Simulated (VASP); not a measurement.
# BePd (P4/mmm) in VASP: single point with r2SCAN

Aim: the single point of BePd with r2SCAN.

Program: VASP 6.6.1. These are calculated values, not measurements. Logs are shortened: lines on timing, memory, paths and dates and some standing lists are left out, and cuts for length are marked.

## (1) The cell of the first run

It takes space group P4/mmm (No. 123, tetragonal). The conventional cell has a = 3.038 Å, b = 3.038 Å, c = 2.926 Å, α = 90.00°, β = 90.00°, γ = 90.00°. Within 3.4 Å of Be (site symmetry 4/mmm) lie 8 Pd at 2.60 Å and 6 Be at 2.93 to 3.04 Å. Within 3.4 Å of Pd (site symmetry 4/mmm) lie 8 Be at 2.60 Å and 6 Pd at 2.93 to 3.04 Å.

## (2) Single point, r2SCAN (strain +0.080 along x and y, +0.040 along z)

Input file POSCAR:

```
BePd
1.0
    3.0380400000      0.0000000000      0.0000000000
    0.0000000000      3.0380400000      0.0000000000
    0.0000000000      0.0000000000      2.9255200000
Be Pd
1 1
Direct
    0.0000000000      0.0000000000      0.0000000000
    0.5000000000      0.5000000000      0.5000000000
```

Input file INCAR.step1:

```
PREC = Accurate
ENCUT = 520
ISMEAR = 0
SIGMA = 0.15
LREAL = False
LASPH = True
NELM = 80
NBANDS = 13
GGA = PE
ALGO = Normal
EDIFF = 1E-4
LWAVE = True
LCHARG = False
```

Input file INCAR.step2:

```
PREC = Accurate
ENCUT = 520
EDIFF = 1E-7
ISMEAR = 0
SIGMA = 0.15
LREAL = False
LASPH = True
NELM = 80
ALGO = Normal
ISIF = 2
LWAVE = False
LCHARG = True
METAGGA = R2SCAN
LMIXTAU = True
LELF = True
LVHAR = True
NBANDS = 13
ISTART = 1
```

Input file KPOINTS:

```
regular mesh
0
Gamma
  16 16 16
```

Potentials or basis: VASP PAW PBE potentials, release 64 (Be, Pd).

On the command line:

```console
$ cat potpaw_PBE.64/Be/POTCAR potpaw_PBE.64/Pd/POTCAR > POTCAR
$ cp INCAR.step1 INCAR
$ mpirun -np 1 vasp_std > vasp.out
$ cp INCAR.step2 INCAR
$ mpirun -np 1 vasp_std > vasp.out
```

OUTCAR:

```text
PREC = Accurate
   ENCUT = 520
   EDIFF = 1E-7
   ISMEAR = 0
   LREAL = False
   LASPH = True
   NELM = 80
   ISIF = 2
   METAGGA = R2SCAN
   ISTART = 1

 ion  position               nearest neighbor table
   1  0.000  0.000  0.000-   2 2.60   2 2.60   2 2.60   2 2.60   2 2.60   2 2.60   2 2.60   2 2.60

   2  0.500  0.500  0.500-   1 2.60   1 2.60   1 2.60   1 2.60   1 2.60   1 2.60   1 2.60   1 2.60

  LATTYP: Found a simple tetragonal cell.
 ALAT       =     3.0380400000
 C/A-ratio  =     0.9629629630

  Lattice vectors:

 A1 = (   3.0380400000,   0.0000000000,   0.0000000000)
 A2 = (   0.0000000000,   3.0380400000,   0.0000000000)
 A3 = (   0.0000000000,   0.0000000000,   2.9255200000)

Analysis of symmetry for initial positions (statically):
=====================================================================
 Subroutine PRICEL returns:
 Original cell was already a primitive cell.

 Routine SETGRP: Setting up the symmetry group for a
 simple tetragonal supercell.

 Subroutine GETGRP returns: Found 16 space group operations
 (whereof 16 operations were pure point group operations)
 out of a pool of 16 trial point group operations.

The static configuration has the point symmetry D_4h.

Analysis of symmetry for dynamics (positions and initial velocities):
=====================================================================
 Subroutine PRICEL returns:
 Original cell was already a primitive cell.

 Routine SETGRP: Setting up the symmetry group for a
 simple tetragonal supercell.

 Subroutine GETGRP returns: Found 16 space group operations
 (whereof 16 operations were pure point group operations)
 out of a pool of 16 trial point group operations.

The dynamic configuration has the point symmetry D_4h.

 Subroutine INISYM returns: Found 16 space group operations
 (whereof 16 operations are pure point group operations),
 and found     1 'primitive' translations

----------------------------------------------------------------------------------------

                                     Primitive cell

  volume of cell :      27.0016

  direct lattice vectors                    reciprocal lattice vectors
     3.038040000  0.000000000  0.000000000     0.329159590  0.000000000  0.000000000
     0.000000000  3.038040000  0.000000000     0.000000000  0.329159590  0.000000000
     0.000000000  0.000000000  2.925520000     0.000000000  0.000000000  0.341819574

  length of vectors
     3.038040000  3.038040000  2.925520000     0.329159590  0.329159590  0.341819574

  position of ions in fractional coordinates (direct lattice)
     0.000000000  0.000000000  0.000000000
     0.500000000  0.500000000  0.500000000

  ion indices of the primitive-cell ions
   primitive index   ion index
                 1           1
                 2           2

----------------------------------------------------------------------------------------

 KPOINTS: regular mesh

Automatic generation of k-mesh.
 Grid dimensions read from file:
 generate k-points for:   16   16   16

 Generating k-lattice:

  Cartesian coordinates                     Fractional coordinates (reciprocal lattice)
     0.020572474  0.000000000  0.000000000     0.062500000  0.000000000  0.000000000
     0.000000000  0.020572474  0.000000000     0.000000000  0.062500000  0.000000000
     0.000000000  0.000000000  0.021363723     0.000000000  0.000000000  0.062500000

  Length of vectors
     0.020572474  0.020572474  0.021363723

  Shift w.r.t. Gamma in fractional coordinates (k-lattice)
     0.000000000  0.000000000  0.000000000

 Subroutine IBZKPT returns following result:
 ===========================================

 Found    405 irreducible k-points:

 Following reciprocal coordinates:
            Coordinates               Weight
  0.000000  0.000000  0.000000      1.000000
  0.062500  0.000000  0.000000      4.000000
  0.125000  0.000000  0.000000      4.000000
  0.187500  0.000000  0.000000      4.000000
  0.250000  0.000000  0.000000      4.000000
  0.312500  0.000000  0.000000      4.000000
[... 16 lines left out ...]
  0.437500  0.125000  0.000000      8.000000
  0.500000  0.125000  0.000000      4.000000
 [... further k-points ...]
   k-points           NKPTS =    405   k-points in BZ     NKDIM =    405   number of bands    NBANDS=     13
   number of dos      NEDOS =    301   number of ions     NIONS =      2
   total plane-waves  NPLWV =  13824
   dimension x,y,z NGX =    24 NGY =   24 NGZ =   24
   dimension x,y,z NGXF=    48 NGYF=   48 NGZF=   48
   ions per type =               1   1
   NGX,Y,Z   is equivalent  to a cutoff of  13.13, 13.13, 13.64 a.u.
   NGXF,Y,Z  is equivalent  to a cutoff of  26.27, 26.27, 27.28 a.u.
 SYSTEM =  unknown system
   PREC   = accura    normal or accurate (medium, high low for compatibility)
   ISTART =      1    job   : 0-new  1-cont  2-samecut
   ICHARG =      0    charge: 1-file 2-atom 10-const
   ISPIN  =      1    spin polarized calculation?
   LNONCOLLINEAR =      F non collinear calculations
   LSORBIT =      F    spin-orbit coupling
   LASPH  =      T    aspherical Exc in radial PAW
   ENCUT  =  520.0 eV  38.22 Ry    6.18 a.u.   5.65  5.65  5.44*2*pi/ulx,y,z
   NELM   =     80;   NELMIN=  2; NELMDL=  0     # of ELM steps
   EDIFF  = 0.1E-06   stopping-criterion for ELM
   LREAL  =      F    real-space projection
   EDIFFG = 0.1E-05   stopping-criterion for IOM
   NSW    =      0    number of steps for IOM
   IBRION =     -1    ionic relax: 0-MD 1-quasi-New 2-CG
   NFREE  =      0    steps in history (QN), initial steepest desc. (CG)
   ISIF   =      2    stress and relaxation
   ISYM   =      2    0-nonsym 1-usesym 2-fastsym
   POTIM  = 0.5000    time-step for ionic-motion
   TEBEG  =    0.0;   TEEND  =   0.0 temperature during run
   PSTRESS=    0.0 pullay stress
   NELECT =      12.0000    total number of electrons
   NUPDOWN=      -1.0000    fix difference up-down
   EMIN   =  10.00;   EMAX   =-10.00  energy-range for DOS
   EFERMI =   0.00;   METHOD = LEGACY
   ISMEAR =     0;   SIGMA  =   0.15  broadening in eV -4-tet -1-fermi 0-gaus
   EFERMI_NEDOS =   21; number of points for ismear=-14 and -15
   IALGO  =     38    algorithm
   IMIX   =      4    mixing-type and parameters
     AMIX     =   0.40;   BMIX     =  1.00
     AMIX_MAG =   1.60;   BMIX_MAG =  1.00
  volume/ion in A,a.u.               =      13.50        91.11
  Fermi-wavevector in a.u.,A,eV,Ry     =   1.249315  2.360863 21.235804  1.560788
  Thomas-Fermi vector in A             =   2.383361
   LORBIT       =      0    0 simple, 1 ext, 2 COOP (PROOUT), +10 PAW based schemes
   METAGGA = R2SCAN    functional components
   LHFCALC =     F    Hartree Fock is set to
   AEXX    =    0.0000 exact exchange contribution
   IVDW    =     0    specifies the selected vdW correction
   LEPSILON=     F    determine dielectric tensor
   LRPA    =     F    only Hartree local field effects (RPA)
 non-spin polarized calculation
 Gauss-broadening in eV      SIGMA  =   0.15
  energy-cutoff  :      520.00
  volume of cell :       27.00
 maximum number of plane-waves:       746
 NGX is ok and might be reduce to    24
   NGX = 11   NGY = 11   NGZ = 11

 number of electron      11.9999998 magnetization

 Free energy of the ion-electron system (eV)
  ---------------------------------------------------
  ext. energy  EPLUGINS =         0.00000000
  ---------------------------------------------------
  free energy    TOTEN  =       -28.06091741 eV

  energy without entropy =      -28.05123103  energy(sigma->0) =      -28.05607422

 E-fermi :   7.1793     XC(G=0): -12.3550

 val. band max:        7.1783324823   @ k =   0.2500   0.2500   0.5000
 cond. band min:       7.1800735547   @ k =   0.3125   0.0625   0.5000
 fundamental gap:      0.0017410724
 Fermi energy:         7.1793147383

 k-point     1 :       0.0000    0.0000    0.0000
  band No.  band energies     occupation
      1      -1.5829      2.00000
      2       2.6695      2.00000
      3       2.7640      2.00000
      4       5.0793      2.00000
      5       5.2110      2.00000
      6       5.2110      2.00000
      7      12.4261      0.00000
      8      12.4261      0.00000
      9      13.5006      0.00000
     10      20.3540      0.00000
     11      20.5257      0.00000
     12      22.2846      0.00000
     13      28.8525      0.00000

 k-point     2 :       0.0625    0.0000    0.0000
  band No.  band energies     occupation
      1      -1.5148      2.00000
      2       2.6843      2.00000
      3       2.7865      2.00000
      4       5.0243      2.00000
      5       5.1651      2.00000
      6       5.2146      2.00000
      7      12.1072      0.00000
      8      12.5481      0.00000
      9      13.6100      0.00000
     10      20.3838      0.00000
     11      20.7924      0.00000
     12      22.2951      0.00000
     13      28.8514      0.00000

 k-point     3 :       0.1250    0.0000    0.0000
  band No.  band energies     occupation
      1      -1.3134      2.00000
      2       2.7251      2.00000
      3       2.8509      2.00000
      4       4.8743      2.00000
      5       5.0384      2.00000
      6       5.2246      2.00000
      7      11.3080      0.00000
      8      12.8987      0.00000
      9      13.9263      0.00000
     10      20.2305      0.00000
     11      21.5218      0.00000
     12      22.4693      0.00000
     13      27.8397      0.00000
[... 305 lines left out ...]
 k-point    23 :       0.4375    0.1250    0.0000
  band No.  band energies     occupation
      1       1.2642      2.00000
      2       2.5745      2.00000
      3       3.1736      2.00000
      4       4.2744      2.00000
      5       4.2783      2.00000
      6       5.1791      2.00000
      7       7.1191      1.42974
      8      14.9581      0.00000
      9      17.0542      0.00000
     10      18.4043      0.00000
     11      20.6525      0.00000
     12      22.8285      0.00000
     13      22.9016      0.00000

 k-point    24 :       0.5000    0.1250    0.0000
  band No.  band energies     occupation
      1       1.5352      2.00000
      2       2.3943      2.00000
      3       3.1804      2.00000
      4       4.2466      2.00000
      5       4.3203      2.00000
      6       5.1839      2.00000
      7       6.9083      1.98940
      8      15.2423      0.00000
      9      17.2519      0.00000
     10      18.0918      0.00000
     11      20.5748      0.00000
     12      22.6178      0.00000
     13      22.8215      0.00000

 [... further k-points ...]

------------------------ aborting loop because EDIFF is reached ----------------------------------------

  FORCE on cell =-STRESS in cart. coord.  units (eV):
  Direction    XX          YY          ZZ          XY          YZ          ZX
  --------------------------------------------------------------------------------------
  -------------------------------------------------------------------------------------
  Total       -3.9040216     -3.9040216     -3.7536076      0.0000000      0.0000000      0.0000000
  in kB     -231.6502383   -231.6502383   -222.7252218      0.0000000      0.0000000      0.0000000
  external PRESSURE =    -228.6752328 kB  Pullay stress =       0.0000000 kB

 VOLUME and BASIS-vectors are now :
 -----------------------------------------------------------------------------
  energy-cutoff  :      520.00
  volume of cell :       27.00
      direct lattice vectors                 reciprocal lattice vectors
     3.038040000  0.000000000  0.000000000     0.329159590  0.000000000  0.000000000
     0.000000000  3.038040000  0.000000000     0.000000000  0.329159590  0.000000000
     0.000000000  0.000000000  2.925520000     0.000000000  0.000000000  0.341819574

 POSITION                                       TOTAL-FORCE (eV/Angst)
 -----------------------------------------------------------------------------------
      0.00000      0.00000      0.00000         0.000000      0.000000      0.000000
      1.51902      1.51902      1.46276         0.000000      0.000000      0.000000
 -----------------------------------------------------------------------------------
    total drift:                                0.000000     -0.000000     -0.000000

  FREE ENERGIE OF THE ION-ELECTRON SYSTEM (eV)
  ---------------------------------------------------
  free  energy   TOTEN  =       -28.0609174104 eV

  energy  without entropy=      -28.0512310338  energy(sigma->0) =      -28.05607422
```

It took 6 min on 1 thread of AMD EPYC 7R13 (Zen 3), shared host; peak memory 0.24 GiB.

What came out:

```
Free energy            : -28.0609 eV
Pressure               : -22.9 GPa
Band gap on the k mesh : zero (bands 6 and 7 overlap by 5.67 eV)
```

Levels at points of the mesh, in eV from the Fermi level:
```tsv
k point	band 2	band 3	band 4	band 5	band 6	band 7	band 8	band 9	band 10	band 11
(0.00, 0.00, 0.00)	-4.51	-4.42	-2.10	-1.97	-1.97	5.25	5.25	6.32	13.17	13.35
(0.50, 0.00, 0.00)	-4.44	-4.13	-3.26	-2.98	-1.87	-0.26	9.55	10.17	11.66	13.56
(0.50, 0.50, 0.00)	-4.08	-2.64	-2.64	-1.40	-1.40	-1.30	4.42	4.71	9.45	16.07
(0.00, 0.00, 0.50)	-4.07	-3.96	-3.31	-3.31	-1.96	0.22	9.73	9.73	11.58	13.82
(0.50, 0.00, 0.50)	-3.83	-2.91	-2.79	-1.27	-1.15	-1.10	4.94	5.03	8.77	15.23
(0.50, 0.50, 0.50)	-5.25	-5.15	-1.23	-1.05	4.33	5.55	5.57	5.57	5.84	6.25
```

Caveat: the cell differs from its parent crystal (strain +0.080 along x and y, +0.040 along z); the cell stands under tension; the PAW data sets were made with another functional, which shifts forces and pressure a little.
